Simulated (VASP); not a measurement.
# MoOs (P-6m2) in VASP: single point with r2SCAN

Aim: the single point of MoOs with r2SCAN.

All numbers are computed with VASP 6.6.1; they aren't measurements. Logs are shortened: lines on timing, memory, paths and dates and some standing lists are left out, and cuts for length are marked.

## Step 1: The cell of the first run

Symmetry: P-6m2, No. 187, hexagonal system. Conventional cell: a = 2.782 Å, b = 2.782 Å, c = 4.507 Å, α = 90.00°, β = 90.00°, γ = 120.00°. Within 3.6 Å of Mo (site symmetry -6m2) lie 6 Os at 2.77 Å and 6 Mo at 2.78 Å. Within 3.6 Å of Os (site symmetry -6m2) lie 6 Mo at 2.77 Å and 6 Os at 2.78 Å.

## Step 2: Single point, r2SCAN

Input file POSCAR:

```
MoOs
1.0
    2.7817556855      0.0000000000      0.0000000000
   -1.3908778428      2.4090710908      0.0000000000
    0.0000000000      0.0000000000      4.5070550000
Mo Os
1 1
Direct
    0.6666666667      0.3333333333      0.5000000000
    0.3333333333      0.6666666667      0.0000000000
```

Input file INCAR.step1:

```
SYSTEM = MoOs
PREC = Accurate ; ENCUT = 520
ISMEAR = 0 ; SIGMA = 0.15
LREAL = .FALSE. ; LASPH = .TRUE.
NELM = 100 ; NBANDS = 18
GGA = PE ; ALGO = Normal
EDIFF = 1E-4 ; LWAVE = .TRUE.
LCHARG = .FALSE.
```

Input file INCAR.step2:

```
SYSTEM = MoOs
PREC = Accurate ; ENCUT = 520
EDIFF = 1E-7 ; ISMEAR = 0
SIGMA = 0.15 ; LREAL = .FALSE.
LASPH = .TRUE. ; NELM = 100
ALGO = Normal ; ISIF = 2
LWAVE = .FALSE. ; LCHARG = .FALSE.
METAGGA = R2SCAN ; LMIXTAU = .TRUE.
NBANDS = 18 ; ISTART = 1
```

Input file KPOINTS:

```
Automatic mesh
0
G
  21 21 10
  0 0 0
```

Potentials or basis: VASP PAW PBE potentials, release 64 (Mo_sv, Os).

Run with:

```bash
$ cat potpaw_PBE.64/Mo_sv/POTCAR potpaw_PBE.64/Os/POTCAR > POTCAR
$ cp INCAR.step1 INCAR
$ mpirun -np 1 vasp_std > vasp.out
$ cp INCAR.step2 INCAR
$ mpirun -np 1 vasp_std > vasp.out
```

OUTCAR:

```text
SYSTEM = MoOs
   PREC = Accurate
   ENCUT = 520
   EDIFF = 1E-7
   ISMEAR = 0
   LREAL = .FALSE.
   LASPH = .TRUE.
   NELM = 100
   ISIF = 2
   METAGGA = R2SCAN
   ISTART = 1

 ion  position               nearest neighbor table
   1  0.667  0.333  0.500-   2 2.77   2 2.77   2 2.77   2 2.77   2 2.77   2 2.77
   2  0.333  0.667  0.000-   1 2.77   1 2.77   1 2.77   1 2.77   1 2.77   1 2.77

  LATTYP: Found a hexagonal cell.
 ALAT       =     2.7817556855
 C/A-ratio  =     1.6202195698

  Lattice vectors:

 A1 = (   2.7817556855,   0.0000000000,   0.0000000000)
 A2 = (  -1.3908778428,   2.4090710908,   0.0000000000)
 A3 = (   0.0000000000,   0.0000000000,   4.5070550000)

Analysis of symmetry for initial positions (statically):
=====================================================================
 Subroutine PRICEL returns:
 Original cell was already a primitive cell.

 Routine SETGRP: Setting up the symmetry group for a
 hexagonal supercell.

 Subroutine GETGRP returns: Found 12 space group operations
 (whereof 12 operations were pure point group operations)
 out of a pool of 24 trial point group operations.

The static configuration has the point symmetry D_3h.

Analysis of symmetry for dynamics (positions and initial velocities):
=====================================================================
 Subroutine PRICEL returns:
 Original cell was already a primitive cell.

 Routine SETGRP: Setting up the symmetry group for a
 hexagonal supercell.

 Subroutine GETGRP returns: Found 12 space group operations
 (whereof 12 operations were pure point group operations)
 out of a pool of 24 trial point group operations.

The dynamic configuration has the point symmetry D_3h.

 Subroutine INISYM returns: Found 12 space group operations
 (whereof 12 operations are pure point group operations),
 and found     1 'primitive' translations

----------------------------------------------------------------------------------------

                                     Primitive cell

  volume of cell :      30.2038

  direct lattice vectors                    reciprocal lattice vectors
     2.781755685  0.000000000  0.000000000     0.359485200  0.207548877  0.000000000
    -1.390877843  2.409071091  0.000000000     0.000000000  0.415097754  0.000000000
     0.000000000  0.000000000  4.507055000     0.000000000  0.000000000  0.221874373

  length of vectors
     2.781755685  2.781755686  4.507055000     0.415097754  0.415097754  0.221874373

[... 79 lines left out ...]
   NELM   =    100;   NELMIN=  2; NELMDL=  0     # of ELM steps
   EDIFF  = 0.1E-06   stopping-criterion for ELM
   LREAL  =      F    real-space projection
   EDIFFG = 0.1E-05   stopping-criterion for IOM
   NSW    =      0    number of steps for IOM
   IBRION =     -1    ionic relax: 0-MD 1-quasi-New 2-CG
   NFREE  =      0    steps in history (QN), initial steepest desc. (CG)
   ISIF   =      2    stress and relaxation
   ISYM   =      2    0-nonsym 1-usesym 2-fastsym
   POTIM  = 0.5000    time-step for ionic-motion
   TEBEG  =    0.0;   TEEND  =   0.0 temperature during run
   PSTRESS=    0.0 pullay stress
   NELECT =      22.0000    total number of electrons
   NUPDOWN=      -1.0000    fix difference up-down
   EMIN   =  10.00;   EMAX   =-10.00  energy-range for DOS
   EFERMI =   0.00;   METHOD = LEGACY
   ISMEAR =     0;   SIGMA  =   0.15  broadening in eV -4-tet -1-fermi 0-gaus
   EFERMI_NEDOS =   21; number of points for ismear=-14 and -15
   IALGO  =     38    algorithm
   IMIX   =      4    mixing-type and parameters
     AMIX     =   0.40;   BMIX     =  1.00
     AMIX_MAG =   1.60;   BMIX_MAG =  1.00
  volume/ion in A,a.u.               =      15.10       101.91
  Fermi-wavevector in a.u.,A,eV,Ry     =   1.472975  2.783518 29.519935  2.169654
  Thomas-Fermi vector in A             =   2.587924
   LORBIT       =      0    0 simple, 1 ext, 2 COOP (PROOUT), +10 PAW based schemes
   METAGGA = R2SCAN    functional components
   LHFCALC =     F    Hartree Fock is set to
   AEXX    =    0.0000 exact exchange contribution
   IVDW    =     0    specifies the selected vdW correction
   LEPSILON=     F    determine dielectric tensor
   LRPA    =     F    only Hartree local field effects (RPA)
 non-spin polarized calculation
 Gauss-broadening in eV      SIGMA  =   0.15
  energy-cutoff  :      520.00
  volume of cell :       30.20
 maximum number of plane-waves:       828
 NGX is ok and might be reduce to    24
   NGX = 11   NGY = 11   NGZ = 17

 number of electron      22.0000001 magnetization

 Free energy of the ion-electron system (eV)
  ---------------------------------------------------
  ext. energy  EPLUGINS =         0.00000000
  ---------------------------------------------------
  free energy    TOTEN  =       -78.89579724 eV

  energy without entropy =      -78.87839053  energy(sigma->0) =      -78.88709388

 E-fermi :  10.1997     XC(G=0): -14.8535

 val. band max:       10.1982072202   @ k =   0.1905   0.1429   0.5000
 cond. band min:      10.2036273718   @ k =   0.3333   0.2381   0.3000
 fundamental gap:      0.0054201516
 Fermi energy:        10.1996707773

 k-point     1 :       0.0000    0.0000    0.0000
  band No.  band energies     occupation
      1     -52.4905      2.00000
      2     -25.9087      2.00000
      3     -25.1396      2.00000
      4     -25.1396      2.00000
      5       1.0161      2.00000
      6       4.2851      2.00000
[... 481 lines left out ...]
      5       3.2419      2.00000
      6       5.6016      2.00000
[... 10 lines left out ...]
     17      20.4221      0.00000
     18      25.5536      0.00000

 [... further k-points ...]

------------------------ aborting loop because EDIFF is reached ----------------------------------------

  FORCE on cell =-STRESS in cart. coord.  units (eV):
  Direction    XX          YY          ZZ          XY          YZ          ZX
  --------------------------------------------------------------------------------------
  -------------------------------------------------------------------------------------
  Total       -1.0603644     -1.0603644     -1.3898874      0.0000000      0.0000000      0.0000000
  in kB      -56.2476353    -56.2476353    -73.7273690      0.0000000      0.0000000      0.0000000
  external PRESSURE =     -62.0742132 kB  Pullay stress =       0.0000000 kB

 VOLUME and BASIS-vectors are now :
 -----------------------------------------------------------------------------
  energy-cutoff  :      520.00
  volume of cell :       30.20
      direct lattice vectors                 reciprocal lattice vectors
     2.781755685  0.000000000  0.000000000     0.359485200  0.207548877  0.000000000
    -1.390877843  2.409071091  0.000000000     0.000000000  0.415097754  0.000000000
     0.000000000  0.000000000  4.507055000     0.000000000  0.000000000  0.221874373

 POSITION                                       TOTAL-FORCE (eV/Angst)
 -----------------------------------------------------------------------------------
      1.39088      0.80302      2.25353         0.000000     -0.000000      0.000000
     -0.00000      1.60605      0.00000        -0.000000      0.000000      0.000000
 -----------------------------------------------------------------------------------
    total drift:                               -0.000000      0.000000      0.000000

  FREE ENERGIE OF THE ION-ELECTRON SYSTEM (eV)
  ---------------------------------------------------
  free  energy   TOTEN  =       -78.8957972375 eV

  energy  without entropy=      -78.8783905270  energy(sigma->0) =      -78.88709388
```

It took 7.8 min on 1 thread of AMD EPYC 9R45 (Zen 5), shared host; peak memory 0.26 GiB.

Results:

- Free energy: -78.8958 eV
- Pressure: -6.2 GPa
- Band gap on the k mesh: zero (bands 11 and 12 overlap by 3.00 eV)

Caveat: the cell stands under tension; the PAW data sets were made with another functional, which shifts forces and pressure a little; spin-orbit coupling is left out, which moves the levels of the heavy elements.
